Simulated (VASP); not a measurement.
# BaPbO3 (Imma) in VASP: further runs

Runs on BaPbO3. Level: PBEsol. Tasks: single point.

Program: VASP 6.6.1. These are calculated values, not measurements. Logs are shortened: lines on timing, memory, paths and dates and some standing lists are left out, and cuts for length are marked.

### 1 The cell of the first run

It takes space group Imma (No. 74, orthorhombic). Conventional cell: a = 6.088 Å, b = 8.604 Å, c = 6.161 Å, α = 90.00°, β = 90.00°, γ = 90.00°. Ba (site symmetry mm2) has 12 O at 2.68 to 3.48 Å within 3.5 Å. Within 2.9 Å of Pb (site symmetry 2/m) lie 6 O at 2.20 Å. O (site symmetry 2) has 2 Pb at 2.20 Å and 2 Ba at 2.78 Å within 2.9 Å. Within 2.9 Å of O (site symmetry mm2) lie 2 Pb at 2.20 Å and 1 Ba at 2.68 Å.

### 2 Single point, PBEsol (16.14 Å³/atom)

Contents of INCAR:

```
PREC = Accurate
ENCUT = 520
EDIFF = 1E-7
ISMEAR = 0
SIGMA = 0.01
LREAL = F
LASPH = T
NELM = 100
ALGO = Normal
ISIF = 2
LWAVE = F
LCHARG = T
GGA = PS
LELF = T
LVHAR = T
NBANDS = 53
```

Contents of KPOINTS:

```
regular mesh
0
Gamma
  8 8 8
```

Contents of POSCAR:

```
BaPbO3
1.0
   -3.0437624431      4.3019302824      3.0806067640
    3.0437624431     -4.3019302824      3.0806067640
    3.0437624431      4.3019302824     -3.0806067640
Ba Pb O
2 2 6
Direct
    0.2418526379      0.9918526379      0.2500000000
    0.7581473621      0.0081473621      0.7500000000
    0.5000000000      0.5000000000      0.0000000000
    0.0000000000      0.5000000000      0.5000000000
    0.2069643689      0.5000000000      0.2069643689
    0.7930356311      0.0000000000      0.2930356311
    0.7930356311      0.5000000000      0.7930356311
    0.2069643689      0.0000000000      0.7069643689
    0.6764442483      0.4264442483      0.2500000000
    0.3235557517      0.5735557517      0.7500000000
```

Potentials or basis: VASP PAW PBE potentials, release 64 (Ba_sv, Pb_d, O).

Run with:

```
$ cat potpaw_PBE.64/Ba_sv/POTCAR potpaw_PBE.64/Pb_d/POTCAR potpaw_PBE.64/O/POTCAR > POTCAR
$ mpirun -np 1 vasp_std > vasp.out
```

OUTCAR:

```text
PREC = Accurate
   ENCUT = 520
   EDIFF = 1E-7
   ISMEAR = 0
   LREAL = F
   LASPH = T
   NELM = 100
   ISIF = 2
   GGA = PS

 ion  position               nearest neighbor table
   1  0.242  0.992  0.250-   9 2.68   7 2.78   8 2.78   5 2.78   6 2.78  10 3.09  10 3.09   5 3.35
                             7 3.35   8 3.35   6 3.35   3 3.72   4 3.72   4 3.73   4 3.73   3 3.73
   2  0.758  0.008  0.750-  10 2.68   6 2.78   7 2.78   5 2.78   8 2.78   9 3.09   9 3.09   7 3.35
                             5 3.35   8 3.35   6 3.35   3 3.72   4 3.72   4 3.73   4 3.73   3 3.73
   3  0.500  0.500  0.000-   5 2.20   6 2.20   7 2.20   8 2.20  10 2.20   9 2.20   1 3.72   2 3.72
                             1 3.73   2 3.73   1 3.73   2 3.73   1 3.80   2 3.80
   4  0.000  0.500  0.500-   5 2.20   7 2.20   8 2.20   6 2.20  10 2.20   9 2.20   1 3.72   2 3.72
                             2 3.73   1 3.73   1 3.73   2 3.73   2 3.80   1 3.80
   5  0.207  0.500  0.207-   3 2.20   4 2.20   1 2.78   2 2.78   2 3.35   1 3.35
   6  0.793  0.000  0.293-   4 2.20   3 2.20   2 2.78   1 2.78   2 3.35   1 3.35
   7  0.793  0.500  0.793-   3 2.20   4 2.20   1 2.78   2 2.78   2 3.35   1 3.35
   8  0.207  0.000  0.707-   3 2.20   4 2.20   1 2.78   2 2.78   2 3.35   1 3.35
   9  0.676  0.426  0.250-   3 2.20   4 2.20   1 2.68   2 3.09   2 3.09
  10  0.324  0.574  0.750-   3 2.20   4 2.20   2 2.68   1 3.09   1 3.09

  LATTYP: Found a body centered orthorhombic cell.
 ALAT       =     6.0875248862
 B/A-ratio  =     1.0121048609
 C/A-ratio  =     1.4133594073

  Lattice vectors:

 A1 = (   3.0437624431,  -4.3019302824,  -3.0806067640)
 A2 = (  -3.0437624431,  -4.3019302824,   3.0806067640)
 A3 = (  -3.0437624431,   4.3019302824,  -3.0806067640)

Analysis of symmetry for initial positions (statically):
=====================================================================
 Subroutine PRICEL returns:
 Original cell was already a primitive cell.

 Routine SETGRP: Setting up the symmetry group for a
 body centered orthorhombic supercell.

 Subroutine GETGRP returns: Found  8 space group operations
 (whereof  4 operations were pure point group operations)
 out of a pool of  8 trial point group operations.

The static configuration has the point symmetry C_2h.
 The point group associated with its full space group is D_2h.

Analysis of symmetry for dynamics (positions and initial velocities):
=====================================================================
 Subroutine PRICEL returns:
 Original cell was already a primitive cell.

 Routine SETGRP: Setting up the symmetry group for a
 body centered orthorhombic supercell.

 Subroutine GETGRP returns: Found  8 space group operations
[... 134 lines left out ...]
   EFERMI =   0.00;   METHOD = LEGACY
   ISMEAR =     0;   SIGMA  =   0.01  broadening in eV -4-tet -1-fermi 0-gaus
   EFERMI_NEDOS =   21; number of points for ismear=-14 and -15
   IALGO  =     38    algorithm
   IMIX   =      4    mixing-type and parameters
     AMIX     =   0.40;   BMIX     =  1.00
     AMIX_MAG =   1.60;   BMIX_MAG =  1.00
  volume/ion in A,a.u.               =      16.14       108.88
  Fermi-wavevector in a.u.,A,eV,Ry     =   1.316976  2.488723 23.598289  1.734425
  Thomas-Fermi vector in A             =   2.447050
   LORBIT       =      0    0 simple, 1 ext, 2 COOP (PROOUT), +10 PAW based schemes
   GGA     = PS    functional components
   LHFCALC =     F    Hartree Fock is set to
   AEXX    =    0.0000 exact exchange contribution
   IVDW    =     0    specifies the selected vdW correction
   LEPSILON=     F    determine dielectric tensor
   LRPA    =     F    only Hartree local field effects (RPA)
 non-spin polarized calculation
 Gauss-broadening in eV      SIGMA  =   0.01
  energy-cutoff  :      520.00
  volume of cell :      161.35
 maximum number of plane-waves:      4387
 NGX is ok and might be reduce to    48
   NGX = 23   NGY = 23   NGZ = 23

 number of electron      83.9999993 magnetization

 Free energy of the ion-electron system (eV)
  ---------------------------------------------------
  ext. energy  EPLUGINS =         0.00000000
  ---------------------------------------------------
  free energy    TOTEN  =       -61.02063509 eV

  energy without entropy =      -61.02063509  energy(sigma->0) =      -61.02063509

 E-fermi :   3.1326     XC(G=0): -10.7200

 val. band max:        3.0096936026   @ k =   0.0000   0.5000   0.0000
 cond. band min:       3.2290043720   @ k =   0.0000   0.0000   0.0000
 fundamental gap:      0.2193107694
 Fermi energy:         3.1326115906

 k-point     1 :       0.0000    0.0000    0.0000
  band No.  band energies     occupation
      1     -21.8657      2.00000
      2     -21.7566      2.00000
      3     -14.3117      2.00000
      4     -14.2918      2.00000
      5     -13.9822      2.00000
      6     -13.0444      2.00000
[... 1333 lines left out ...]
     52      10.9874      0.00000
     53      11.1981      0.00000

 [... further k-points ...]

------------------------ aborting loop because EDIFF is reached ----------------------------------------

  FORCE on cell =-STRESS in cart. coord.  units (eV):
  Direction    XX          YY          ZZ          XY          YZ          ZX
  --------------------------------------------------------------------------------------
  -------------------------------------------------------------------------------------
  Total       -2.3302752     -2.1819163     -1.9944599      0.0000000      0.0000000      0.0000000
  in kB      -23.1391506    -21.6659774    -19.8045742      0.0000000      0.0000000      0.0000000
  external PRESSURE =     -21.5365674 kB  Pullay stress =       0.0000000 kB

 VOLUME and BASIS-vectors are now :
 -----------------------------------------------------------------------------
  energy-cutoff  :      520.00
  volume of cell :      161.35
      direct lattice vectors                 reciprocal lattice vectors
    -3.043762443  4.301930282  3.080606764     0.000000000  0.116226895  0.162305688
     3.043762443 -4.301930282  3.080606764     0.164270376  0.000000000  0.162305688
     3.043762443  4.301930282 -3.080606764     0.164270376  0.116226895  0.000000000

 POSITION                                       TOTAL-FORCE (eV/Angst)
 -----------------------------------------------------------------------------------
      3.04376     -2.15097      3.03041        -0.000000     -0.000000      0.021113
      0.00000      6.45290      0.05020        -0.000000     -0.000000     -0.021113
      0.00000      0.00000      3.08061        -0.000000     -0.000000      0.000000
      3.04376      0.00000      0.00000        -0.000000     -0.000000      0.000000
      1.52188     -0.37027      1.54030        -0.000000      0.055084      0.000000
     -1.52188      4.67220      1.54030         0.000000     -0.055084      0.000000
      1.52188      4.67220      1.54030         0.000000     -0.055084      0.000000
      1.52188      3.93166     -1.54030        -0.000000      0.055084      0.000000
      0.00000      2.15097      2.62741         0.000000     -0.000000      0.069028
      3.04376      2.15097      0.45319        -0.000000      0.000000     -0.069028
 -----------------------------------------------------------------------------------
    total drift:                                0.000000      0.000000     -0.000000

  FREE ENERGIE OF THE ION-ELECTRON SYSTEM (eV)
  ---------------------------------------------------
  free  energy   TOTEN  =       -61.0206350914 eV

  energy  without entropy=      -61.0206350914  energy(sigma->0) =      -61.02063509
```

It took 11 min on 1 thread of Intel Xeon Platinum 8488C (Sapphire Rapids), shared host; peak memory 0.78 GiB.

Results:

```
Free energy            : -61.0206 eV
Pressure               : -2.2 GPa
Largest force          : 0.069 eV/Å
Band gap on the k mesh : 0.22 eV (least direct gap 0.27 eV)
```

Forces on the atoms (eV/Å):
```
Ba   0.000  0.000  0.021
Ba   0.000  0.000 -0.021
Pb   0.000  0.000  0.000
Pb   0.000  0.000  0.000
O    0.000  0.055  0.000
O    0.000 -0.055  0.000
O    0.000 -0.055  0.000
O    0.000  0.055  0.000
O    0.000  0.000  0.069
O    0.000  0.000 -0.069
```

Caveat: the PAW data sets were made with another functional, which shifts forces and pressure a little; spin-orbit coupling is left out, which moves the levels of the heavy elements.

(Continued in part 2 of 2.)
